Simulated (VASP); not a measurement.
# CaSiAu (P-6m2) in VASP: further runs

CaSiAu is run at these levels: PBEsol; tasks: single point.

All numbers are computed with VASP 6.6.1; they aren't measurements. Logs are shortened: lines on timing, memory, paths and dates and some standing lists are left out, and cuts for length are marked.

## Step 1: The cell of the first run

It takes space group P-6m2 (No. 187, hexagonal). The conventional cell has a = 4.328 Å, b = 4.328 Å, c = 3.942 Å, α = 90.00°, β = 90.00°, γ = 120.00°. Ca (site symmetry -6m2) has 6 Si at 3.18 Å and 6 Au at 3.18 Å and 8 Ca at 3.94 to 4.33 Å within 4.4 Å. Si (site symmetry -6m2) has 3 Au at 2.50 Å and 6 Ca at 3.18 Å within 3.3 Å. Within 3.3 Å of Au (site symmetry -6m2) lie 3 Si at 2.50 Å and 6 Ca at 3.18 Å.

## Step 2: Single point, PBEsol (21.31 Å³/atom)

Contents of INCAR:

```
  PREC = Accurate
  ENCUT = 500
  EDIFF = 1E-6
  ISMEAR = -1
  SIGMA = 0.05
  LREAL = F
  LASPH = T
  NELM = 120
  ALGO = Normal
  ISIF = 2
  LWAVE = F
  LCHARG = T
  GGA = PS
  LELF = T
  LVHAR = T
  NBANDS = 20
  GGA_COMPAT = F
```

Contents of KPOINTS:

```
regular mesh
0
Gamma
  10 10 9
```

Contents of POSCAR:

```
CaSiAu
1.0
    4.3275936236      0.0000000000      0.0000000000
   -2.1637968118      3.7478060153      0.0000000000
    0.0000000000      0.0000000000      3.9424951600
Ca Si Au
1 1 1
Direct
    0.0000000000      0.0000000000      0.0000000000
    0.6666666667      0.3333333333      0.5000000000
    0.3333333333      0.6666666667      0.5000000000
```

Potentials or basis: VASP PAW PBE potentials, release 64 (Ca_sv, Si, Au).

On the command line:

```
> cat potpaw_PBE.64/Ca_sv/POTCAR potpaw_PBE.64/Si/POTCAR potpaw_PBE.64/Au/POTCAR > POTCAR
> mpirun -np 1 vasp_std > vasp.out
```

OUTCAR:

```text
PREC = Accurate
   ENCUT = 500
   EDIFF = 1E-6
   ISMEAR = -1
   LREAL = F
   LASPH = T
   NELM = 120
   ISIF = 2
   GGA = PS

 ion  position               nearest neighbor table
   1  0.000  0.000  0.000-   3 3.18   3 3.18   3 3.18   3 3.18   3 3.18   3 3.18
   2  0.667  0.333  0.500-   3 2.50   3 2.50   3 2.50
   3  0.333  0.667  0.500-   2 2.50   2 2.50   2 2.50   1 3.18   1 3.18   1 3.18   1 3.18   1 3.18
                             1 3.18

  LATTYP: Found a hexagonal cell.
 ALAT       =     4.3275936236
 C/A-ratio  =     0.9110132565

  Lattice vectors:

 A1 = (   4.3275936236,   0.0000000000,   0.0000000000)
 A2 = (  -2.1637968118,   3.7478060153,   0.0000000000)
 A3 = (   0.0000000000,   0.0000000000,   3.9424951600)

Analysis of symmetry for initial positions (statically):
=====================================================================
 Subroutine PRICEL returns:
 Original cell was already a primitive cell.

 Routine SETGRP: Setting up the symmetry group for a
 hexagonal supercell.

 Subroutine GETGRP returns: Found 12 space group operations
 (whereof 12 operations were pure point group operations)
 out of a pool of 24 trial point group operations.

The static configuration has the point symmetry D_3h.

Analysis of symmetry for dynamics (positions and initial velocities):
=====================================================================
 Subroutine PRICEL returns:
 Original cell was already a primitive cell.

 Routine SETGRP: Setting up the symmetry group for a
 hexagonal supercell.

 Subroutine GETGRP returns: Found 12 space group operations
 (whereof 12 operations were pure point group operations)
 out of a pool of 24 trial point group operations.

The dynamic configuration has the point symmetry D_3h.

 Subroutine INISYM returns: Found 12 space group operations
 (whereof 12 operations are pure point group operations),
 and found     1 'primitive' translations

----------------------------------------------------------------------------------------

                                     Primitive cell

  volume of cell :      63.9433

  direct lattice vectors                    reciprocal lattice vectors
     4.327593624  0.000000000  0.000000000     0.231075301  0.133411387  0.000000000
    -2.163796812  3.747806015  0.000000000     0.000000000  0.266822775  0.000000000
     0.000000000  0.000000000  3.942495160     0.000000000  0.000000000  0.253646475
[... 78 lines left out ...]
   ISTART =      0    job   : 0-new  1-cont  2-samecut
   ICHARG =      2    charge: 1-file 2-atom 10-const
   ISPIN  =      1    spin polarized calculation?
   LNONCOLLINEAR =      F non collinear calculations
   LSORBIT =      F    spin-orbit coupling
   LASPH  =      T    aspherical Exc in radial PAW
   ENCUT  =  500.0 eV  36.75 Ry    6.06 a.u.   7.89  7.89  7.19*2*pi/ulx,y,z
   NELM   =    120;   NELMIN=  2; NELMDL= -5     # of ELM steps
   EDIFF  = 0.1E-05   stopping-criterion for ELM
   LREAL  =      F    real-space projection
   EDIFFG = 0.1E-04   stopping-criterion for IOM
   NSW    =      0    number of steps for IOM
   IBRION =     -1    ionic relax: 0-MD 1-quasi-New 2-CG
   NFREE  =      0    steps in history (QN), initial steepest desc. (CG)
   ISIF   =      2    stress and relaxation
   ISYM   =      2    0-nonsym 1-usesym 2-fastsym
   POTIM  = 0.5000    time-step for ionic-motion
   TEBEG  =    0.0;   TEEND  =   0.0 temperature during run
   PSTRESS=    0.0 pullay stress
   NELECT =      25.0000    total number of electrons
   NUPDOWN=      -1.0000    fix difference up-down
   EMIN   =  10.00;   EMAX   =-10.00  energy-range for DOS
   EFERMI =   0.00;   METHOD = LEGACY
   ISMEAR =    -1;   SIGMA  =   0.05  broadening in eV -4-tet -1-fermi 0-gaus
   EFERMI_NEDOS =   21; number of points for ismear=-14 and -15
   IALGO  =     38    algorithm
   IMIX   =      4    mixing-type and parameters
     AMIX     =   0.40;   BMIX     =  1.00
     AMIX_MAG =   1.60;   BMIX_MAG =  1.00
  volume/ion in A,a.u.               =      21.31       143.84
  Fermi-wavevector in a.u.,A,eV,Ry     =   1.197080  2.262154 19.497163  1.433001
  Thomas-Fermi vector in A             =   2.333004
   LORBIT       =      0    0 simple, 1 ext, 2 COOP (PROOUT), +10 PAW based schemes
   GGA     = PS    functional components
   LHFCALC =     F    Hartree Fock is set to
   AEXX    =    0.0000 exact exchange contribution
   IVDW    =     0    specifies the selected vdW correction
   LEPSILON=     F    determine dielectric tensor
   LRPA    =     F    only Hartree local field effects (RPA)
 non-spin polarized calculation
  energy-cutoff  :      500.00
  volume of cell :       63.94
 maximum number of plane-waves:      1635
 NGX is ok and might be reduce to    32
   NGX = 15   NGY = 15   NGZ = 15

 number of electron      25.0000002 magnetization

 Free energy of the ion-electron system (eV)
  ---------------------------------------------------
  ext. energy  EPLUGINS =         0.00000000
  ---------------------------------------------------
  free energy    TOTEN  =       -13.86492944 eV

  energy without entropy =      -13.85414965  energy(sigma->0) =      -13.85953954

 E-fermi :   5.8739     XC(G=0): -10.4120

 val. band max:        5.8561863219   @ k =   0.5000   0.0000   0.4444
 cond. band min:       5.8791970491   @ k =   0.2000   0.1000   0.1111
 fundamental gap:      0.0230107272
 Fermi energy:         5.8738752313

 k-point     1 :       0.0000    0.0000    0.0000
  band No.  band energies     occupation
      1     -34.6711      2.00000
      2     -15.7804      2.00000
      3     -15.7804      2.00000
      4     -15.7504      2.00000
      5      -3.9387      2.00000
      6      -0.0078      2.00000
[... 541 lines left out ...]
     19      11.8833      0.00000
     20      12.3357      0.00000

 [... further k-points ...]
[... 5 lines left out ...]
  --------------------------------------------------------------------------------------
  -------------------------------------------------------------------------------------
  Total       -0.9351494     -0.9351494     -0.4742183      0.0000000      0.0000000      0.0000000
  in kB      -23.4313254    -23.4313254    -11.8821246      0.0000000      0.0000000      0.0000000
  external PRESSURE =     -19.5815918 kB  Pullay stress =       0.0000000 kB

 VOLUME and BASIS-vectors are now :
 -----------------------------------------------------------------------------
  energy-cutoff  :      500.00
  volume of cell :       63.94
      direct lattice vectors                 reciprocal lattice vectors
     4.327593624  0.000000000  0.000000000     0.231075301  0.133411387  0.000000000
    -2.163796812  3.747806015  0.000000000     0.000000000  0.266822775  0.000000000
     0.000000000  0.000000000  3.942495160     0.000000000  0.000000000  0.253646475

 POSITION                                       TOTAL-FORCE (eV/Angst)
 -----------------------------------------------------------------------------------
      0.00000      0.00000      0.00000        -0.000000     -0.000000      0.000000
      2.16380      1.24927      1.97125        -0.000000      0.000000      0.000000
     -0.00000      2.49854      1.97125         0.000000      0.000000      0.000000
 -----------------------------------------------------------------------------------
    total drift:                               -0.000000      0.000000     -0.000000

  FREE ENERGIE OF THE ION-ELECTRON SYSTEM (eV)
  ---------------------------------------------------
  free  energy   TOTEN  =       -13.8649294361 eV

  energy  without entropy=      -13.8541496491  energy(sigma->0) =      -13.85953954
```

stdout:

```text
POSCAR found type information on POSCAR CaSiAu
 POSCAR found :  3 types and       3 ions
 scaLAPACK will be used
 -----------------------------------------------------------------------------
|                                                                             |
|                                                                             |
|     You enforced a specific xc type in the INCAR file but a different       |
|     I HOPE YOU KNOW WHAT YOU ARE DOING!                                     |
|                                                                             |
 -----------------------------------------------------------------------------

 LDA part: xc-table for (Slater+PW92), standard interpolation
 POSCAR, INCAR and KPOINTS ok, starting setup
 FFT: planning ... GRIDC
 FFT: planning ... GRID_SOFT
 FFT: planning ... GRID
 WAVECAR not read
 entering main loop
```

It took 2.1 min on 1 thread of Intel Xeon (Emerald Rapids), shared host; peak memory 0.25 GiB.

Results:

- Free energy: -13.8649 eV
- Pressure: -2.0 GPa
- Band gap on the k mesh: zero (an odd number of electrons rules out a gap without spin polarisation)

Levels at points of the mesh, in eV from the Fermi level:
```
           k point  band 9  band 10  band 11  band 12  band 13  band 14  band 15  band 16
(0.00, 0.00, 0.00)   -4.65    -4.65     0.32     0.53     0.53     0.89     2.70     4.10
(0.50, 0.00, 0.00)   -4.92    -4.75    -4.72    -0.93     0.90     1.18     4.11     4.19
```

Caveat: the PAW data sets were made with another functional, which shifts forces and pressure a little; spin-orbit coupling is left out, which moves the levels of the heavy elements.

## Step 3: Single point, PBEsol

Contents of INCAR:

```
SYSTEM = CaSiAu
PREC = Accurate
ENCUT = 500
EDIFF = 1E-6
ISMEAR = -1
SIGMA = 0.05
LREAL = .FALSE.
LASPH = .TRUE.
NELM = 120
ALGO = Normal
ISIF = 2
LWAVE = .FALSE.
LCHARG = .FALSE.
GGA = PS
NBANDS = 20
GGA_COMPAT = .FALSE.
```

Contents of KPOINTS:

```
regular mesh
0
G
  10 10 9
  0 0 0
```

POSCAR is that of step 2.

Potentials or basis: VASP PAW PBE potentials, release 64 (Ca_sv, Si, Au).

On the command line:

```
> cat potpaw_PBE.64/Ca_sv/POTCAR potpaw_PBE.64/Si/POTCAR potpaw_PBE.64/Au/POTCAR > POTCAR
> mpirun -np 1 vasp_std > vasp.out
```

Run time: 56 s. Hardware: 1 thread of Intel Xeon (Emerald Rapids), shared host; peak memory 0.25 GiB.

It converged, with:

* Free energy: -13.8649 eV
* Pressure: -2.0 GPa
* Band gap on the k mesh: zero (an odd number of electrons rules out a gap without spin polarisation)

Stress tensor (GPa, compression positive):
```
-2.34  0.00  0.00
 0.00 -2.34  0.00
 0.00  0.00 -1.19
```

Levels at points of the mesh, in eV from the Fermi level:
```tsv
k point	band 8	band 9	band 10	band 11	band 12	band 13	band 14	band 15	band 16	band 17
(0.00, 0.00, 0.00)	-5.18	-4.65	-4.65	0.32	0.53	0.53	0.89	2.70	4.10	4.10
(0.50, 0.00, 0.00)	-4.99	-4.92	-4.75	-4.72	-0.93	0.90	1.18	4.11	4.19	4.28
```

Caveat: the PAW data sets were made with another functional, which shifts forces and pressure a little; spin-orbit coupling is left out, which moves the levels of the heavy elements.

The gap in the log of VASP goes by the Fermi energy; the results here count the filled bands.